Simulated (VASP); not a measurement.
# LaAg3 (Fm-3m) in VASP: single point with PBEsol

Aim: the single point of LaAg3 with PBEsol.

Program: VASP 6.6.1. These are calculated values, not measurements. Logs are shortened: lines on timing, memory, paths and dates and some standing lists are left out, and cuts for length are marked.

**1. The cell of the first run**

It takes space group Fm-3m (No. 225, cubic). Conventional cell: a = 7.141 Å, b = 7.141 Å, c = 7.141 Å, α = 90.00°, β = 90.00°, γ = 90.00°. La (site symmetry m-3m) has 14 Ag at 3.09 to 3.57 Å within 4.1 Å. Within 4.1 Å of Ag (site symmetry -43m) lie 4 La at 3.09 Å and 10 Ag at 3.09 to 3.57 Å. Within 4.1 Å of Ag (site symmetry m-3m) lie 8 Ag at 3.09 Å and 6 La at 3.57 Å.

**2. Single point, PBEsol**

POSCAR reads:

```
LaAg3
1.0
    0.0000000000      3.5705117800      3.5705117800
    3.5705117800      0.0000000000      3.5705117800
    3.5705117800      3.5705117800      0.0000000000
La Ag
1 3
Direct
    0.0000000000      0.0000000000      0.0000000000
    0.2500000000      0.2500000000      0.2500000000
    0.7500000000      0.7500000000      0.7500000000
    0.5000000000      0.5000000000      0.5000000000
```

INCAR.step1 reads:

```
SYSTEM = LaAg3
PREC = Accurate
ENCUT = 520
EDIFF = 1E-6
ISMEAR = -1
SIGMA = 0.15
LREAL = .False.
LASPH = .True.
NELM = 60
ALGO = Normal
ISIF = 2
LWAVE = .False.
LCHARG = .True.
LMAXMIX = 6
GGA = PS
NBANDS = 30
```

KPOINTS.step1 reads:

```
Automatic mesh
0
Gamma
  5 5 5
  0 0 0
```

INCAR.step2 reads:

```
SYSTEM = LaAg3
PREC = Accurate
ENCUT = 520
EDIFF = 1E-6
ISMEAR = -5
SIGMA = 0.15
LREAL = .False.
LASPH = .True.
NELM = 60
ALGO = Normal
ISIF = 2
LWAVE = .False.
LCHARG = .False.
LMAXMIX = 6
GGA = PS
LORBIT = 11
NBANDS = 30
NEDOS = 2001
ICHARG = 11
```

KPOINTS.step2 reads:

```
Automatic mesh
0
Gamma
  8 8 8
  0 0 0
```

Potentials or basis: VASP PAW PBE potentials, release 64 (La, Ag).

Command:

```sh
cat potpaw_PBE.64/La/POTCAR potpaw_PBE.64/Ag/POTCAR > POTCAR
cp INCAR.step1 INCAR
cp KPOINTS.step1 KPOINTS
mpirun -np 1 vasp_std > vasp.out
cp INCAR.step2 INCAR
cp KPOINTS.step2 KPOINTS
mpirun -np 1 vasp_std > vasp.out
```

OUTCAR:

```text
SYSTEM = LaAg3
   PREC = Accurate
   ENCUT = 520
   EDIFF = 1E-6
   ISMEAR = -5
   LREAL = .False.
   LASPH = .True.
   NELM = 60
   ISIF = 2
   GGA = PS
   LORBIT = 11
   ICHARG = 11

 ion  position               nearest neighbor table
   1  0.000  0.000  0.000-   3 3.09   3 3.09   3 3.09   2 3.09   3 3.09   2 3.09   2 3.09   2 3.09
                             4 3.57   4 3.57   4 3.57   4 3.57   4 3.57   4 3.57
   2  0.250  0.250  0.250-   1 3.09   1 3.09   1 3.09   1 3.09   4 3.09   4 3.09   4 3.09   4 3.09
                             3 3.57   3 3.57   3 3.57   3 3.57   3 3.57   3 3.57
   3  0.750  0.750  0.750-   4 3.09   4 3.09   4 3.09   1 3.09   4 3.09   1 3.09   1 3.09   1 3.09
                             2 3.57   2 3.57   2 3.57   2 3.57   2 3.57   2 3.57
   4  0.500  0.500  0.500-   2 3.09   2 3.09   2 3.09   2 3.09   3 3.09   3 3.09   3 3.09   3 3.09
                             1 3.57   1 3.57   1 3.57   1 3.57   1 3.57   1 3.57

  LATTYP: Found a face centered cubic cell.
 ALAT       =     7.1410235600

  Lattice vectors:

 A1 = (   0.0000000000,   3.5705117800,   3.5705117800)
 A2 = (   3.5705117800,   0.0000000000,   3.5705117800)
 A3 = (   3.5705117800,   3.5705117800,   0.0000000000)

Analysis of symmetry for initial positions (statically):
=====================================================================
 Subroutine PRICEL returns:
 Original cell was already a primitive cell.

 Routine SETGRP: Setting up the symmetry group for a
 face centered cubic supercell.

 Subroutine GETGRP returns: Found 48 space group operations
 (whereof 48 operations were pure point group operations)
 out of a pool of 48 trial point group operations.

The static configuration has the point symmetry O_h .

Analysis of symmetry for dynamics (positions and initial velocities):
=====================================================================
 Subroutine PRICEL returns:
 Original cell was already a primitive cell.

 Routine SETGRP: Setting up the symmetry group for a
 face centered cubic supercell.

 Subroutine GETGRP returns: Found 48 space group operations
 (whereof 48 operations were pure point group operations)
 out of a pool of 48 trial point group operations.

The dynamic configuration has the point symmetry O_h .

 Subroutine INISYM returns: Found 48 space group operations
 (whereof 48 operations are pure point group operations),
 and found     1 'primitive' translations

----------------------------------------------------------------------------------------

                                     Primitive cell

  volume of cell :      91.0377

  direct lattice vectors                    reciprocal lattice vectors
     0.000000000  3.570511780  3.570511780    -0.140035947  0.140035947  0.140035947
     3.570511780  0.000000000  3.570511780     0.140035947 -0.140035947  0.140035947
     3.570511780  3.570511780  0.000000000     0.140035947  0.140035947 -0.140035947

  length of vectors
     5.049466184  5.049466184  5.049466184     0.242549376  0.242549376  0.242549376

  position of ions in fractional coordinates (direct lattice)
     0.000000000  0.000000000  0.000000000
     0.250000000  0.250000000  0.250000000
     0.750000000  0.750000000  0.750000000
     0.500000000  0.500000000  0.500000000

  ion indices of the primitive-cell ions
   primitive index   ion index
                 1           1
                 2           2
                 3           3
                 4           4

----------------------------------------------------------------------------------------

 KPOINTS: Automatic mesh

Automatic generation of k-mesh.
 Grid dimensions read from file:
 generate k-points for:    8    8    8

 Generating k-lattice:

  Cartesian coordinates                     Fractional coordinates (reciprocal lattice)
    -0.017504493  0.017504493  0.017504493     0.125000000  0.000000000  0.000000000
     0.017504493 -0.017504493  0.017504493     0.000000000  0.125000000  0.000000000
     0.017504493  0.017504493 -0.017504493     0.000000000  0.000000000  0.125000000

  Length of vectors
     0.030318672  0.030318672  0.030318672

  Shift w.r.t. Gamma in fractional coordinates (k-lattice)
     0.000000000  0.000000000  0.000000000

 TETIRR: Found     76 inequivalent tetrahedra from     3072

 Subroutine IBZKPT returns following result:
 ===========================================

 Found     29 irreducible k-points:

 Following reciprocal coordinates:
            Coordinates               Weight
  0.000000  0.000000  0.000000      1.000000
  0.125000  0.000000  0.000000      8.000000
  0.250000  0.000000  0.000000      8.000000
  0.375000  0.000000  0.000000      8.000000
  0.500000  0.000000  0.000000      4.000000
  0.125000  0.125000  0.000000      6.000000
[... 16 lines left out ...]
  0.500000  0.250000  0.125000     48.000000
 -0.375000  0.250000  0.125000     24.000000
 [... further k-points ...]
   k-points           NKPTS =     29   k-points in BZ     NKDIM =     29   number of bands    NBANDS=     30
   number of dos      NEDOS =   2001   number of ions     NIONS =      4
   total plane-waves  NPLWV =  64000
   dimension x,y,z NGX =    40 NGY =   40 NGZ =   40
   dimension x,y,z NGXF=    80 NGYF=   80 NGZF=   80
   ions per type =               1   3
   NGX,Y,Z   is equivalent  to a cutoff of  13.17, 13.17, 13.17 a.u.
   NGXF,Y,Z  is equivalent  to a cutoff of  26.34, 26.34, 26.34 a.u.
 SYSTEM =  LaAg3
   PREC   = accura    normal or accurate (medium, high low for compatibility)
   ISTART =      0    job   : 0-new  1-cont  2-samecut
   ICHARG =     11    charge: 1-file 2-atom 10-const
   ISPIN  =      1    spin polarized calculation?
   LNONCOLLINEAR =      F non collinear calculations
   LSORBIT =      F    spin-orbit coupling
   LASPH  =      T    aspherical Exc in radial PAW
   ENCUT  =  520.0 eV  38.22 Ry    6.18 a.u.   9.39  9.39  9.39*2*pi/ulx,y,z
   NELM   =     60;   NELMIN=  2; NELMDL=  0     # of ELM steps
   EDIFF  = 0.1E-05   stopping-criterion for ELM
   LREAL  =      F    real-space projection
   EDIFFG = 0.1E-04   stopping-criterion for IOM
   NSW    =      0    number of steps for IOM
   IBRION =     -1    ionic relax: 0-MD 1-quasi-New 2-CG
   NFREE  =      0    steps in history (QN), initial steepest desc. (CG)
   ISIF   =      2    stress and relaxation
   ISYM   =      2    0-nonsym 1-usesym 2-fastsym
   POTIM  = 0.5000    time-step for ionic-motion
   TEBEG  =    0.0;   TEEND  =   0.0 temperature during run
   PSTRESS=    0.0 pullay stress
   NELECT =      44.0000    total number of electrons
   NUPDOWN=      -1.0000    fix difference up-down
   EMIN   =  10.00;   EMAX   =-10.00  energy-range for DOS
   EFERMI =   0.00;   METHOD = LEGACY
   ISMEAR =    -5;   SIGMA  =   0.15  broadening in eV -4-tet -1-fermi 0-gaus
   EFERMI_NEDOS =   21; number of points for ismear=-14 and -15
   IALGO  =     38    algorithm
   IMIX   =      4    mixing-type and parameters
     AMIX     =   0.40;   BMIX     =  1.00
     AMIX_MAG =   1.60;   BMIX_MAG =  1.00
  volume/ion in A,a.u.               =      22.76       153.59
  Fermi-wavevector in a.u.,A,eV,Ry     =   1.284750  2.427825 22.457535  1.650582
  Thomas-Fermi vector in A             =   2.416925
   LORBIT       =     11    0 simple, 1 ext, 2 COOP (PROOUT), +10 PAW based schemes
   GGA     = PS    functional components
   LHFCALC =     F    Hartree Fock is set to
   AEXX    =    0.0000 exact exchange contribution
   IVDW    =     0    specifies the selected vdW correction
   LEPSILON=     F    determine dielectric tensor
   LRPA    =     F    only Hartree local field effects (RPA)
 non-spin polarized calculation
 Fermi weights with tetrahedron method with Bloechl corrections
  energy-cutoff  :      520.00
  volume of cell :       91.04
 maximum number of plane-waves:      2477
 NGX is ok and might be reduce to    40

 number of electron      43.9999992 magnetization

 Free energy of the ion-electron system (eV)
  ---------------------------------------------------
  ext. energy  EPLUGINS =         0.00000000
  ---------------------------------------------------
  free energy    TOTEN  =       -15.82979606 eV

  energy without entropy =      -15.82979606  energy(sigma->0) =      -15.82979606

 E-fermi :   7.7186     XC(G=0): -11.1213

 val. band max:        7.8155528557   @ k =   0.5000   0.0000   0.0000
 cond. band min:       7.6224672210   @ k =  -0.3750   0.5000   0.1250
 fundamental gap:     -0.1930856347
 Fermi energy:         7.7185757134

 k-point     1 :       0.0000    0.0000    0.0000
  band No.  band energies     occupation
      1     -25.1146      2.00000
      2      -8.8651      2.00000
      3      -8.8651      2.00000
      4      -8.8651      2.00000
      5       1.5760      2.00000
      6       2.1191      2.00000
[... 22 lines left out ...]
     29       9.6964      0.00000
     30       9.6964      0.00000

 k-point     2 :       0.1250    0.0000    0.0000
  band No.  band energies     occupation
      1     -25.1138      2.00000
      2      -8.8802      2.00000
      3      -8.8665      2.00000
      4      -8.8665      2.00000
      5       1.7693      2.00000
      6       2.1836      2.00000
[... 22 lines left out ...]
     29       9.7093      0.00000
     30       9.7093      0.00000

 k-point     3 :       0.2500    0.0000    0.0000
  band No.  band energies     occupation
      1     -25.1119      2.00000
      2      -8.9157      2.00000
      3      -8.8700      2.00000
      4      -8.8700      2.00000
      5       2.2543      2.00000
      6       2.3594      2.00000
[... 22 lines left out ...]
     29       9.7435      0.00000
     30       9.7436      0.00000

 k-point     4 :       0.3750    0.0000    0.0000
  band No.  band energies     occupation
      1     -25.1100      2.00000
      2      -8.9502      2.00000
      3      -8.8735      2.00000
      4      -8.8735      2.00000
      5       2.4799      2.00000
      6       2.5779      2.00000
[... 22 lines left out ...]
     29       9.7534      0.00000
     30       9.7534      0.00000

 k-point     5 :       0.5000    0.0000    0.0000
  band No.  band energies     occupation
      1     -25.1092      2.00000
      2      -8.9642      2.00000
      3      -8.8749      2.00000
      4      -8.8749      2.00000
      5       2.5412      2.00000
      6       2.6592      2.00000
[... 22 lines left out ...]
     29       9.7442      0.00000
     30       9.7442      0.00000
[... 526 lines left out ...]
     29       9.7258      0.00000
     30      10.0286      0.00000

 k-point    22 :       0.3750    0.2500    0.1250
  band No.  band energies     occupation
      1     -25.1105      2.00000
      2      -8.9274      2.00000
      3      -8.8818      2.00000
      4      -8.8738      2.00000
      5       2.3829      2.00000
      6       2.4482      2.00000
[... 22 lines left out ...]
     29       9.7645      0.00000
     30       9.7882      0.00000

 k-point    23 :       0.5000    0.2500    0.1250
  band No.  band energies     occupation
      1     -25.1090      2.00000
      2      -8.9420      2.00000
      3      -8.8942      2.00000
      4      -8.8774      2.00000
      5       2.3970      2.00000
      6       2.4925      2.00000
[... 22 lines left out ...]
     29       9.7357      0.00000
     30       9.7595      0.00000

 k-point    24 :      -0.3750    0.2500    0.1250
  band No.  band energies     occupation
      1     -25.1084      2.00000
      2      -8.9471      2.00000
      3      -8.8999      2.00000
      4      -8.8790      2.00000
      5       2.4078      2.00000
      6       2.4995      2.00000
[... 22 lines left out ...]
     29       9.7241      0.00000
     30       9.7366      0.00000

 [... further k-points ...]

------------------------ aborting loop because EDIFF is reached ----------------------------------------

  FORCE on cell =-STRESS in cart. coord.  units (eV):
  Direction    XX          YY          ZZ          XY          YZ          ZX
  --------------------------------------------------------------------------------------
  -------------------------------------------------------------------------------------
  Total       -1.6655490     -1.6655490     -1.6655490     -0.0000000     -0.0000000     -0.0000000
  in kB      -29.3120760    -29.3120760    -29.3120760     -0.0000000     -0.0000000     -0.0000000
  external PRESSURE =     -29.3120760 kB  Pullay stress =       0.0000000 kB

 VOLUME and BASIS-vectors are now :
 -----------------------------------------------------------------------------
  energy-cutoff  :      520.00
  volume of cell :       91.04
      direct lattice vectors                 reciprocal lattice vectors
     0.000000000  3.570511780  3.570511780    -0.140035947  0.140035947  0.140035947
     3.570511780  0.000000000  3.570511780     0.140035947 -0.140035947  0.140035947
     3.570511780  3.570511780  0.000000000     0.140035947  0.140035947 -0.140035947

 POSITION                                       TOTAL-FORCE (eV/Angst)
 -----------------------------------------------------------------------------------
      0.00000      0.00000      0.00000        -0.000000     -0.000000     -0.000000
      1.78526      1.78526      1.78526         0.000000      0.000000      0.000000
      5.35577      5.35577      5.35577        -0.000000     -0.000000     -0.000000
      3.57051      3.57051      3.57051        -0.000000     -0.000000     -0.000000
 -----------------------------------------------------------------------------------
    total drift:                               -0.000000      0.000000      0.000000

  FREE ENERGIE OF THE ION-ELECTRON SYSTEM (eV)
  ---------------------------------------------------
  free  energy   TOTEN  =       -15.8297960647 eV

  energy  without entropy=      -15.8297960647  energy(sigma->0) =      -15.82979606

 total charge

# of ion       s       p       d       f       tot
--------------------------------------------------
    1        2.048   5.617   0.734   0.109   8.508
    2        0.554   0.208   9.107   0.000   9.870
    3        0.554   0.208   9.107   0.000   9.870
    4        0.447   0.215   9.119   0.000   9.780
--------------------------------------------------
tot          3.603   6.249  28.067   0.109  38.028
```

Wall time 2.2 min (1 thread of Intel Xeon Platinum 8175M at 2.50GHz (Skylake/Cascade Lake), shared host); peak memory 0.28 GiB.

What came out:

```
Valence electrons inside the program's atomic spheres : La 8.51; Ag 9.87, 9.78 (each value once)
```

Levels at points of the mesh, in eV from the Fermi level:
```csv
k point,band 20,band 21,band 22,band 23,band 24,band 25
"(0.00, 0.00, 0.00)",-3.83,0.44,0.44,0.44,0.98,1.61
"(0.50, 0.00, 0.00)",-3.68,-2.41,0.10,0.10,1.30,1.84
"(0.50, 0.50, 0.00)",-2.62,-1.89,-0.83,0.68,0.68,1.95
```

Caveat: the PAW data sets were made with another functional, which shifts forces and pressure a little; spin-orbit coupling is left out, which moves the levels of the heavy elements; tetrahedron occupations give inexact forces and stress in metals.
